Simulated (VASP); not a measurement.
# CaOsO3 (Pm-3m) in VASP: further runs, part 2 of 3

VASP 6.6.1. The steps go on from the part before.

## (3) Single point, PBEsol

This run uses another cell than the first one, of 12.84 Å³/atom.

INCAR reads:

```
SYSTEM = CaOsO3
  ALGO = Normal
  EDIFF = 1E-6
  ENCUT = 520
  GGA = PS
  ISIF = 2
  ISMEAR = 1
  LASPH = .True.
  LCHARG = .False.
  LREAL = .False.
  LWAVE = .False.
  NBANDS = 26
  NELM = 80
  PREC = Accurate
  SIGMA = 0.15
```

KPOINTS reads:

```
k-points
0
Gamma
  6 6 6
  0 0 0
```

POSCAR reads:

```
CaOsO3
1.0
    4.0041711089      0.0000000000      0.0000000000
    0.0000000000      4.0041711089      0.0000000000
    0.0000000000      0.0000000000      4.0041711089
Ca Os O
1 1 3
Direct
    0.0000000000      0.0000000000      0.0000000000
    0.5000000000      0.5000000000      0.5000000000
    0.5000000000      0.5000000000      0.0000000000
    0.5000000000      0.0000000000      0.5000000000
    0.0000000000      0.5000000000      0.5000000000
```

Potentials or basis: VASP PAW PBE potentials, release 64 (Ca_sv, Os, O).

Command:

```console
> cat potpaw_PBE.64/Ca_sv/POTCAR potpaw_PBE.64/Os/POTCAR potpaw_PBE.64/O/POTCAR > POTCAR
> mpirun -np 1 vasp_std > vasp.out
```

OUTCAR:

```text
SYSTEM = CaOsO3
   EDIFF = 1E-6
   ENCUT = 520
   GGA = PS
   ISIF = 2
   ISMEAR = 1
   LASPH = .True.
   LREAL = .False.
   NELM = 80
   PREC = Accurate

 ion  position               nearest neighbor table
   1  0.000  0.000  0.000-
   2  0.500  0.500  0.500-   3 2.00   4 2.00   5 2.00   3 2.00   4 2.00   5 2.00
   3  0.500  0.500  0.000-   2 2.00   2 2.00
   4  0.500  0.000  0.500-   2 2.00   2 2.00
   5  0.000  0.500  0.500-   2 2.00   2 2.00

  LATTYP: Found a simple cubic cell.
 ALAT       =     4.0041711089

  Lattice vectors:

 A1 = (   4.0041711089,   0.0000000000,   0.0000000000)
 A2 = (   0.0000000000,   4.0041711089,   0.0000000000)
 A3 = (   0.0000000000,   0.0000000000,   4.0041711089)

Analysis of symmetry for initial positions (statically):
=====================================================================
 Subroutine PRICEL returns:
 Original cell was already a primitive cell.

 Routine SETGRP: Setting up the symmetry group for a
 simple cubic supercell.

 Subroutine GETGRP returns: Found 48 space group operations
 (whereof 48 operations were pure point group operations)
 out of a pool of 48 trial point group operations.

The static configuration has the point symmetry O_h .

Analysis of symmetry for dynamics (positions and initial velocities):
=====================================================================
 Subroutine PRICEL returns:
 Original cell was already a primitive cell.

 Routine SETGRP: Setting up the symmetry group for a
 simple cubic supercell.

 Subroutine GETGRP returns: Found 48 space group operations
 (whereof 48 operations were pure point group operations)
 out of a pool of 48 trial point group operations.

The dynamic configuration has the point symmetry O_h .

 Subroutine INISYM returns: Found 48 space group operations
 (whereof 48 operations are pure point group operations),
 and found     1 'primitive' translations

----------------------------------------------------------------------------------------

                                     Primitive cell

  volume of cell :      64.2004

  direct lattice vectors                    reciprocal lattice vectors
     4.004171109  0.000000000  0.000000000     0.249739577  0.000000000  0.000000000
     0.000000000  4.004171109  0.000000000     0.000000000  0.249739577  0.000000000
     0.000000000  0.000000000  4.004171109     0.000000000  0.000000000  0.249739577

  length of vectors
     4.004171109  4.004171109  4.004171109     0.249739577  0.249739577  0.249739577

  position of ions in fractional coordinates (direct lattice)
     0.000000000  0.000000000  0.000000000
     0.500000000  0.500000000  0.500000000
     0.500000000  0.500000000  0.000000000
     0.500000000  0.000000000  0.500000000
     0.000000000  0.500000000  0.500000000

  ion indices of the primitive-cell ions
   primitive index   ion index
                 1           1
                 2           2
                 3           3
                 4           4
                 5           5

----------------------------------------------------------------------------------------

 KPOINTS: k-points

Automatic generation of k-mesh.
 Grid dimensions read from file:
 generate k-points for:    6    6    6

 Generating k-lattice:

  Cartesian coordinates                     Fractional coordinates (reciprocal lattice)
     0.041623263  0.000000000  0.000000000     0.166666667  0.000000000  0.000000000
     0.000000000  0.041623263  0.000000000     0.000000000  0.166666667  0.000000000
     0.000000000  0.000000000  0.041623263     0.000000000  0.000000000  0.166666667

  Length of vectors
     0.041623263  0.041623263  0.041623263

  Shift w.r.t. Gamma in fractional coordinates (k-lattice)
     0.000000000  0.000000000  0.000000000

 Subroutine IBZKPT returns following result:
 ===========================================

 Found     20 irreducible k-points:

 Following reciprocal coordinates:
            Coordinates               Weight
  0.000000  0.000000  0.000000      1.000000
  0.166667  0.000000  0.000000      6.000000
  0.333333  0.000000  0.000000      6.000000
  0.500000  0.000000  0.000000      3.000000
  0.166667  0.166667  0.000000     12.000000
  0.333333  0.166667  0.000000     24.000000
[... 12 lines left out ...]
  0.500000  0.500000  0.333333      6.000000
  0.500000  0.500000  0.500000      1.000000
   k-points           NKPTS =     20   k-points in BZ     NKDIM =     20   number of bands    NBANDS=     26
   number of dos      NEDOS =    301   number of ions     NIONS =      5
   total plane-waves  NPLWV =  27000
   dimension x,y,z NGX =    30 NGY =   30 NGZ =   30
   dimension x,y,z NGXF=    60 NGYF=   60 NGZF=   60
   ions per type =               1   1   3
   NGX,Y,Z   is equivalent  to a cutoff of  12.46, 12.46, 12.46 a.u.
   NGXF,Y,Z  is equivalent  to a cutoff of  24.91, 24.91, 24.91 a.u.
 SYSTEM =  CaOsO3
   PREC   = accura    normal or accurate (medium, high low for compatibility)
   ISTART =      0    job   : 0-new  1-cont  2-samecut
   ICHARG =      2    charge: 1-file 2-atom 10-const
   ISPIN  =      1    spin polarized calculation?
   LNONCOLLINEAR =      F non collinear calculations
   LSORBIT =      F    spin-orbit coupling
   LASPH  =      T    aspherical Exc in radial PAW
   ENCUT  =  520.0 eV  38.22 Ry    6.18 a.u.   7.45  7.45  7.45*2*pi/ulx,y,z
   NELM   =     80;   NELMIN=  2; NELMDL= -5     # of ELM steps
   EDIFF  = 0.1E-05   stopping-criterion for ELM
   LREAL  =      F    real-space projection
   EDIFFG = 0.1E-04   stopping-criterion for IOM
   NSW    =      0    number of steps for IOM
   IBRION =     -1    ionic relax: 0-MD 1-quasi-New 2-CG
   NFREE  =      0    steps in history (QN), initial steepest desc. (CG)
   ISIF   =      2    stress and relaxation
   ISYM   =      2    0-nonsym 1-usesym 2-fastsym
   POTIM  = 0.5000    time-step for ionic-motion
   TEBEG  =    0.0;   TEEND  =   0.0 temperature during run
   PSTRESS=    0.0 pullay stress
   NELECT =      36.0000    total number of electrons
   NUPDOWN=      -1.0000    fix difference up-down
   EMIN   =  10.00;   EMAX   =-10.00  energy-range for DOS
   EFERMI =   0.00;   METHOD = LEGACY
   ISMEAR =     1;   SIGMA  =   0.15  broadening in eV -4-tet -1-fermi 0-gaus
   EFERMI_NEDOS =   21; number of points for ismear=-14 and -15
   IALGO  =     38    algorithm
   IMIX   =      4    mixing-type and parameters
     AMIX     =   0.40;   BMIX     =  1.00
     AMIX_MAG =   1.60;   BMIX_MAG =  1.00
  volume/ion in A,a.u.               =      12.84        86.65
  Fermi-wavevector in a.u.,A,eV,Ry     =   1.349987  2.551106 24.796154  1.822466
  Thomas-Fermi vector in A             =   2.477529
   LORBIT       =      0    0 simple, 1 ext, 2 COOP (PROOUT), +10 PAW based schemes
   GGA     = PS    functional components
   LHFCALC =     F    Hartree Fock is set to
   AEXX    =    0.0000 exact exchange contribution
   IVDW    =     0    specifies the selected vdW correction
   LEPSILON=     F    determine dielectric tensor
   LRPA    =     F    only Hartree local field effects (RPA)
 non-spin polarized calculation
 Methfessel and Paxton  Order N= 1 SIGMA  =   0.15
  energy-cutoff  :      520.00
  volume of cell :       64.20
 maximum number of plane-waves:      1755
 NGX is ok and might be reduce to    30
   NGX = 15   NGY = 15   NGZ = 15

 number of electron      35.9999977 magnetization

 Free energy of the ion-electron system (eV)
  ---------------------------------------------------
  ext. energy  EPLUGINS =         0.00000000
  ---------------------------------------------------
  free energy    TOTEN  =       -37.85854777 eV

  energy without entropy =      -37.84228868  energy(sigma->0) =      -37.85312807

 E-fermi :   5.4617     XC(G=0): -11.1866

 val. band max:        5.4587286612   @ k =   0.3333   0.3333   0.1667
 cond. band min:       5.4681481622   @ k =   0.5000   0.1667   0.0000
 fundamental gap:      0.0094195010
 Fermi energy:         5.4617463669

 k-point     1 :       0.0000    0.0000    0.0000
  band No.  band energies     occupation
      1     -36.2761      2.00000
      2     -17.3007      2.00000
      3     -17.3007      2.00000
      4     -17.3007      2.00000
      5     -14.8870      2.00000
      6     -13.8755      2.00000
[... 569 lines left out ...]
     25      10.6615      0.00000
     26      11.7394      0.00000

------------------------ aborting loop because EDIFF is reached ----------------------------------------

  FORCE on cell =-STRESS in cart. coord.  units (eV):
  Direction    XX          YY          ZZ          XY          YZ          ZX
  --------------------------------------------------------------------------------------
  -------------------------------------------------------------------------------------
  Total       -5.5043418     -5.5043418     -5.5043418      0.0000000     -0.0000000      0.0000000
  in kB     -137.3656325   -137.3656325   -137.3656325      0.0000000     -0.0000000      0.0000000
  external PRESSURE =    -137.3656325 kB  Pullay stress =       0.0000000 kB

 VOLUME and BASIS-vectors are now :
 -----------------------------------------------------------------------------
  energy-cutoff  :      520.00
  volume of cell :       64.20
      direct lattice vectors                 reciprocal lattice vectors
     4.004171109  0.000000000  0.000000000     0.249739577  0.000000000  0.000000000
     0.000000000  4.004171109  0.000000000     0.000000000  0.249739577  0.000000000
     0.000000000  0.000000000  4.004171109     0.000000000  0.000000000  0.249739577

 POSITION                                       TOTAL-FORCE (eV/Angst)
 -----------------------------------------------------------------------------------
      0.00000      0.00000      0.00000         0.000000      0.000000      0.000000
      2.00209      2.00209      2.00209         0.000000      0.000000      0.000000
      2.00209      2.00209      0.00000         0.000000      0.000000      0.000000
      2.00209      0.00000      2.00209         0.000000      0.000000      0.000000
      0.00000      2.00209      2.00209         0.000000      0.000000      0.000000
 -----------------------------------------------------------------------------------
    total drift:                                0.000000      0.000000     -0.000000

  FREE ENERGIE OF THE ION-ELECTRON SYSTEM (eV)
  ---------------------------------------------------
  free  energy   TOTEN  =       -37.8585477656 eV

  energy  without entropy=      -37.8422886809  energy(sigma->0) =      -37.85312807
```

OSZICAR:

```text
N       E                     dE             d eps       ncg     rms          rms(c)
DAV:   1     0.304202961405E+03    0.30420E+03   -0.18568E+04  1040   0.137E+03
DAV:   2    -0.170655398608E+02   -0.32127E+03   -0.30823E+03  1184   0.390E+02
DAV:   3    -0.427705640449E+02   -0.25705E+02   -0.25102E+02  1348   0.102E+02
DAV:   4    -0.436518973315E+02   -0.88133E+00   -0.87197E+00  1742   0.168E+01
DAV:   5    -0.436634286952E+02   -0.11531E-01   -0.11525E-01  1308   0.168E+00    0.425E+01
DAV:   6    -0.382087764617E+02    0.54547E+01   -0.30030E+01  1438   0.362E+01    0.144E+01
DAV:   7    -0.379380048769E+02    0.27077E+00   -0.33288E+00  1458   0.141E+01    0.136E+01
DAV:   8    -0.378775576811E+02    0.60447E-01   -0.39957E-01  1574   0.553E+00    0.419E+00
DAV:   9    -0.378593438676E+02    0.18214E-01   -0.52203E-02  1318   0.177E+00    0.308E-01
DAV:  10    -0.378591188304E+02    0.22504E-03   -0.15934E-02  1578   0.862E-01    0.321E-01
DAV:  11    -0.378585224481E+02    0.59638E-03   -0.19687E-03  1436   0.347E-01    0.197E-01
DAV:  12    -0.378585509641E+02   -0.28516E-04   -0.26370E-04  1488   0.103E-01    0.439E-02
DAV:  13    -0.378585475707E+02    0.33933E-05   -0.19880E-05  1442   0.381E-02    0.100E-02
DAV:  14    -0.378585477656E+02   -0.19482E-06   -0.12025E-06   998   0.782E-03
   1 F= -.37858548E+02 E0= -.37853128E+02  d E =-.162591E-01
```

Run time: 62 s. Hardware: 1 thread of Intel Xeon 8259CL, shared host; peak memory 0.19 GiB.

Results:

```yaml
Free_energy: -37.8585 eV
Pressure: -13.7 GPa
Band_gap_on_the_k_mesh: zero (bands 18 and 19 overlap by 3.72 eV)
```

Levels at points of the mesh, in eV from the Fermi level:
```csv
k point,band 16,band 17,band 18,band 19,band 20,band 21
"(0.00, 0.00, 0.00)",-3.45,-2.91,-2.91,-2.91,0.30,0.30
"(0.50, 0.00, 0.00)",-3.66,-2.79,0.01,0.01,0.31,2.63
"(0.50, 0.50, 0.00)",-2.73,-0.01,-0.01,0.58,1.36,3.53
"(0.50, 0.50, 0.50)",-2.66,0.82,0.82,0.82,2.97,2.97
```

Caveat: the cell stands under tension; the PAW data sets were made with another functional, which shifts forces and pressure a little; spin-orbit coupling is left out, which moves the levels of the heavy elements.

(Continued in part 3 of 3.)
